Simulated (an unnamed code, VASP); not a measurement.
# PbF2 (Fluorocronite): VASP beside the unnamed code

Wanted: the spread between two codes on one cell, functional and k mesh. The cell is taken from a series of runs on this material, whose earlier steps may have relaxed, scaled, displaced or heated it; both programs get it as it stands.

Program: the unnamed code. Level of theory: plane waves, with VASP 6.6.1 beside it; PBEsol with D3(BJ). Results are calculated unless marked as measured.

### 1. The starting structure

It takes space group Fm-3m (No. 225, cubic). Conventional cell: a = 5.940 Å, b = 5.940 Å, c = 5.940 Å, α = 90.00°, β = 90.00°, γ = 90.00°. Nearest to Pb lie 8 F at 2.57 Å. Nearest to F lie 4 Pb at 2.57 Å. Farther neighbours and most contacts between anions are not listed.

As a file:

```cif
data_structure
_symmetry_space_group_name_H-M 'Fm-3m'
_symmetry_Int_Tables_number 225
_cell_length_a 5.9397
_cell_length_b 5.9397
_cell_length_c 5.9397
_cell_angle_alpha 90.000
_cell_angle_beta 90.000
_cell_angle_gamma 90.000
_cell_volume 209.55
loop_
_atom_site_label
_atom_site_type_symbol
_atom_site_symmetry_multiplicity
_atom_site_Wyckoff_symbol
_atom_site_fract_x
_atom_site_fract_y
_atom_site_fract_z
_atom_site_occupancy
Pb1 Pb 4 a 0.00000 0.00000 0.00000 1
F1 F 8 c 0.25000 0.75000 0.75000 1
```

### 2. VASP: relaxation of cell and atoms, PBEsol with D3(BJ)

The relaxed volume is the usual yardstick between codes: in a stiff, nearly cubic crystal its relative difference is about their pressure difference at one cell divided by the bulk modulus.

Lines of VASP's logs that name or quote its potential files are left out.

Contents of INCAR:

```
SYSTEM = PbF2
ALGO     = Normal         ! electronic algorithm
EDIFF    = 1E-6           ! SCF threshold, eV
EDIFFG   = -0.005         ! ionic threshold
ENCUT    = 600            ! plane-wave cutoff, eV
GGA      = PS             ! functional
IBRION   = 2              ! ionic algorithm
ISIF     = 3              ! what is computed and relaxed
ISMEAR   = 0              ! smearing method
IVDW     = 12             ! dispersion correction
LASPH    = .TRUE.         ! aspherical terms in the spheres
LCHARG   = .FALSE.        ! write CHGCAR
LREAL    = .FALSE.        ! projectors in reciprocal space
LWAVE    = .FALSE.        ! write WAVECAR
NELM     = 60             ! most SCF steps
NSW      = 80             ! ionic steps
PREC     = Accurate       ! precision mode
SIGMA    = 0.02           ! smearing width, eV
```

Contents of POSCAR:

```
PbF2
1.0
    0.0000000000      2.9698500000      2.9698500000
    2.9698500000      0.0000000000      2.9698500000
    2.9698500000      2.9698500000      0.0000000000
Pb F
1 2
Direct
    0.0000000000      0.0000000000      0.0000000000
    0.2500000000      0.2500000000      0.2500000000
    0.7500000000      0.7500000000      0.7500000000
```

Contents of KPOINTS:

```
k-points
0
G
  6 6 6
  0 0 0
```

PAW data sets: Pb_d and F (PBE family, release 64).

Launch:

```console
$ mpirun -np 1 vasp_std > vasp.out
```

Numbers of over 12 decimals in the logs are rounded to 6 here.

Output:

```text
[banner, memory and clock lines left out]
POSCAR found type information on POSCAR PbF
 POSCAR found :  2 types and       3 ions
|                                                                             |
|                                                                             |
|     You enforced a specific xc type in the INCAR file but a different       |
|     [... a line on the potential file left out ...]
|     I HOPE YOU KNOW WHAT YOU ARE DOING!                                     |
|                                                                             |

 LDA part: xc-table for (Slater+PW92), standard interpolation
 POSCAR, INCAR and KPOINTS ok, starting setup
 FFT: planning ... GRIDC
 FFT: planning ... GRID_SOFT
 FFT: planning ... GRID
 WAVECAR not read
 entering main loop
N       E                     dE             d eps       ncg     rms          rms(c)
DAV:   1     0.324287001906E+03    0.32429E+03   -0.16386E+04   576   0.197E+03
DAV:   2     0.130695259614E+02   -0.31122E+03   -0.30244E+03   658   0.488E+02
DAV:   3    -0.156891252655E+02   -0.28759E+02   -0.28510E+02   676   0.158E+02
DAV:   4    -0.165517415800E+02   -0.86262E+00   -0.86074E+00   656   0.286E+01
DAV:   5    -0.165802495044E+02   -0.28508E-01   -0.28506E-01   610   0.532E+00    0.716E+00
DAV:   6    -0.149661011879E+02    0.16141E+01   -0.86425E+00   746   0.251E+01    0.268E+00
DAV:   7    -0.149458911216E+02    0.20210E-01   -0.39298E-01   588   0.442E+00    0.150E+00
DAV:   8    -0.149359529925E+02    0.99381E-02   -0.93575E-02   584   0.368E+00    0.457E-01
DAV:   9    -0.149340538238E+02    0.18992E-02   -0.18634E-02   666   0.103E+00    0.991E-02
DAV:  10    -0.149353833323E+02   -0.13295E-02   -0.21104E-03   576   0.516E-01    0.328E-02
DAV:  11    -0.149353738057E+02    0.95266E-05   -0.13920E-04   618   0.147E-01    0.172E-02
DAV:  12    -0.149353931753E+02   -0.19370E-04   -0.97817E-05   644   0.106E-01    0.136E-02
DAV:  13    -0.149353913696E+02    0.18057E-05   -0.38536E-05   632   0.680E-02    0.481E-03
DAV:  14    -0.149353911672E+02    0.20238E-06   -0.28767E-06   492   0.131E-02
   1 F= -.15354720E+02 E0= -.15354720E+02  d E =-.153547E+02
       N       E                     dE             d eps       ncg     rms          rms(c)
DAV:   1    -0.157288485783E+02   -0.79346E+00   -0.20142E+01   726   0.641E+01    0.644E+00
DAV:   2    -0.150047714164E+02    0.72408E+00   -0.34471E+00   604   0.194E+01    0.136E+00
DAV:   3    -0.149428461704E+02    0.61925E-01   -0.19181E-01   732   0.755E+00    0.581E-01
DAV:   4    -0.149345680971E+02    0.82781E-02   -0.52518E-02   670   0.358E+00    0.210E-01
DAV:   5    -0.149352857277E+02   -0.71763E-03   -0.96122E-03   624   0.123E+00    0.160E-01
DAV:   6    -0.149346565747E+02    0.62915E-03   -0.26458E-03   740   0.670E-01    0.300E-02
DAV:   7    -0.149346554973E+02    0.10774E-05   -0.22998E-04   610   0.160E-01    0.464E-03
DAV:   8    -0.149346568466E+02   -0.13493E-05   -0.67083E-06   616   0.258E-02    0.361E-03
DAV:   9    -0.149346564655E+02    0.38113E-06   -0.18102E-06   432   0.200E-02
   2 F= -.15375675E+02 E0= -.15375675E+02  d E =-.209552E-01
       N       E                     dE             d eps       ncg     rms          rms(c)
DAV:   1    -0.149519221174E+02   -0.17265E-01   -0.36319E-01   726   0.904E+00    0.842E-01
DAV:   2    -0.149393940181E+02    0.12528E-01   -0.57172E-02   604   0.253E+00    0.176E-01
DAV:   3    -0.149383178464E+02    0.10762E-02   -0.30843E-03   734   0.963E-01    0.753E-02
DAV:   4    -0.149381602886E+02    0.15756E-03   -0.92534E-04   672   0.477E-01    0.257E-02
DAV:   5    -0.149381637637E+02   -0.34752E-05   -0.12909E-04   604   0.153E-01    0.158E-02
DAV:   6    -0.149381557171E+02    0.80467E-05   -0.31678E-05   734   0.818E-02    0.365E-03
DAV:   7    -0.149381557144E+02    0.27330E-08   -0.26142E-06   564   0.166E-02
   3 F= -.15376222E+02 E0= -.15376222E+02  d E =-.215016E-01
[... lines that VASP prints between these steps are left out, but for these:]
 reached required accuracy - stopping structural energy minimisation
```

Hardware: 1 MPI rank of an x86-64 processor (model not recorded), shared host.

Parts of OUTCAR (step 2):

```text
 ion  position               nearest neighbor table
   1  0.000  0.000  0.000-   3 2.57   3 2.57   3 2.57   2 2.57   2 2.57   2 2.57   3 2.57   2 2.57

   2  0.250  0.250  0.250-   1 2.57   1 2.57   1 2.57   1 2.57
   3  0.750  0.750  0.750-   1 2.57   1 2.57   1 2.57   1 2.57

----------------------------------------------------------------------------------------

  volume of cell :      52.3882

  direct lattice vectors                    reciprocal lattice vectors
     0.000000000  2.969850000  2.969850000    -0.168358671  0.168358671  0.168358671
     2.969850000  0.000000000  2.969850000     0.168358671 -0.168358671  0.168358671
     2.969850000  2.969850000  0.000000000     0.168358671  0.168358671 -0.168358671

 Following reciprocal coordinates:
            Coordinates               Weight
  0.000000  0.000000  0.000000      1.000000
  0.166667  0.000000  0.000000      8.000000
  0.333333  0.000000  0.000000      8.000000
  0.500000  0.000000  0.000000      4.000000
  0.166667  0.166667  0.000000      6.000000
  0.333333  0.166667  0.000000     24.000000
  0.500000  0.166667  0.000000     24.000000
 -0.333333  0.166667  0.000000     24.000000
 -0.166667  0.166667  0.000000     12.000000
  0.333333  0.333333  0.000000      6.000000
  0.500000  0.333333  0.000000     24.000000
 -0.333333  0.333333  0.000000     12.000000
  0.500000  0.500000  0.000000      3.000000
  0.500000  0.333333  0.166667     24.000000
[...]
17       9.2439      0.00000
     18      14.1490      0.00000

 k-point     6 :       0.3333    0.1667    0.0000
  band No.  band energies     occupation
      1     -18.9087      2.00000
      2     -18.5497      2.00000
      3     -12.1842      2.00000
      4     -12.1831      2.00000
      5     -12.1517      2.00000
      6     -12.1279      2.00000
      7     -12.0611      2.00000
      8      -3.7870      2.00000
      9      -1.1763      2.00000
     10      -1.1185      2.00000
     11      -0.1705      2.00000
     12      -0.0565      2.00000
     13       0.1689      2.00000
     14       1.4829      2.00000
     15       7.2420      0.00000
     16       9.4386      0.00000
     17       9.6407      0.00000
     18      13.6443      0.00000

 k-point     7 :       0.5000    0.1667    0.0000
  band No.  band energies     occupation
      1     -18.7760      2.00000
      2     -18.6679      2.00000
      3     -12.1833      2.00000
      4     -12.1822      2.00000
      5     -12.1187      2.00000
      6     -12.1138      2.00000
      7     -11.9954      2.00000
      8      -4.1513      2.00000
      9      -1.3451      2.00000
     10      -1.1099      2.00000
     11      -0.5193      2.00000
     12       0.0645      2.00000
     13       0.0724      2.00000
     14       2.0919      2.00000
     15       7.3195      0.00000
     16       9.2936      0.00000
     17       9.9471      0.00000
     18      13.3338      0.00000

 k-point     8 :      -0.3333    0.1667    0.0000
  band No.  band energies     occupation
      1     -18.8163      2.00000
      2     -18.6318      2.00000
      3     -12.1844      2.00000
      4     -12.1800      2.00000
      5     -12.1381      2.00000
      6     -12.1041      2.00000
      7     -12.0158      2.00000
      8      -4.0535      2.00000
      9      -1.2632      2.00000
     10      -0.8427      2.00000
     11      -0.7961      2.00000
     12      -0.1094      2.00000
     13       0.2161      2.00000
     14       1.9808      2.00000
     15       7.4267      0.00000
     16       9.1945      0.00000
     17       9.8568      0.00000
     18      13.8624      0.00000

------------------------ aborting loop because EDIFF is reached ----------------------------------------

 Edisp (eV)   -0.43807

 E8    (eV) :    -0.2892

  FORCE on cell =-STRESS in cart. coord.  units (eV):
  Direction    XX          YY          ZZ          XY          YZ          ZX
  --------------------------------------------------------------------------------------
  augment   157.17350   157.17350   157.17350    -0.00004    -0.00004    -0.00004
  -------------------------------------------------------------------------------------
  Total       0.00149     0.00149     0.00149     0.00000     0.00000     0.00000
  in kB       0.04737     0.04737     0.04737     0.00000     0.00000     0.00000
  external pressure =        0.05 kB  Pullay stress =        0.00 kB

 VOLUME and BASIS-vectors are now :
 -----------------------------------------------------------------------------
  energy-cutoff  :      600.00
  volume of cell :       50.23
      direct lattice vectors                 reciprocal lattice vectors
     0.000000000  2.928420231  2.928420231    -0.170740522  0.170740522  0.170740522
     2.928420231  0.000000000  2.928420231     0.170740522 -0.170740522  0.170740522
     2.928420231  2.928420231 -0.000000000     0.170740522  0.170740522 -0.170740522

 POSITION                                       TOTAL-FORCE (eV/Angst)
 -----------------------------------------------------------------------------------
      0.00000      0.00000      0.00000        -0.000000     -0.000000     -0.000000
      1.46421      1.46421      1.46421         0.000000      0.000000     -0.000000
      4.39263      4.39263      4.39263        -0.000000     -0.000000      0.000000
 -----------------------------------------------------------------------------------
    total drift:                                0.000000      0.000000      0.000000

  FREE ENERGIE OF THE ION-ELECTRON SYSTEM (eV)
  ---------------------------------------------------
  free  energy   TOTEN  =       -15.3762217964 eV

  energy  without entropy=      -15.3762217964  energy(sigma->0) =      -15.37622180

 reached required accuracy - stopping structural energy minimisation

[... 8 further parts left out ...]
```

[end of part 1 of 2]

[Lines on the potential files, build, host, timing and source positions are cut from VASP's logs without a mark.]

[Logs are printed without paths, hosts, clocks, repeated set-up lines and the standing remarks that a program may print on its own settings, such as how far it seeks lower states.]

[Hosts, paths, dates, database ids (printed as entryN), source tags and the programs' standing remarks are cut or masked in the printed files.]

[VASP runs that did not converge can be left out without a line of their own.]
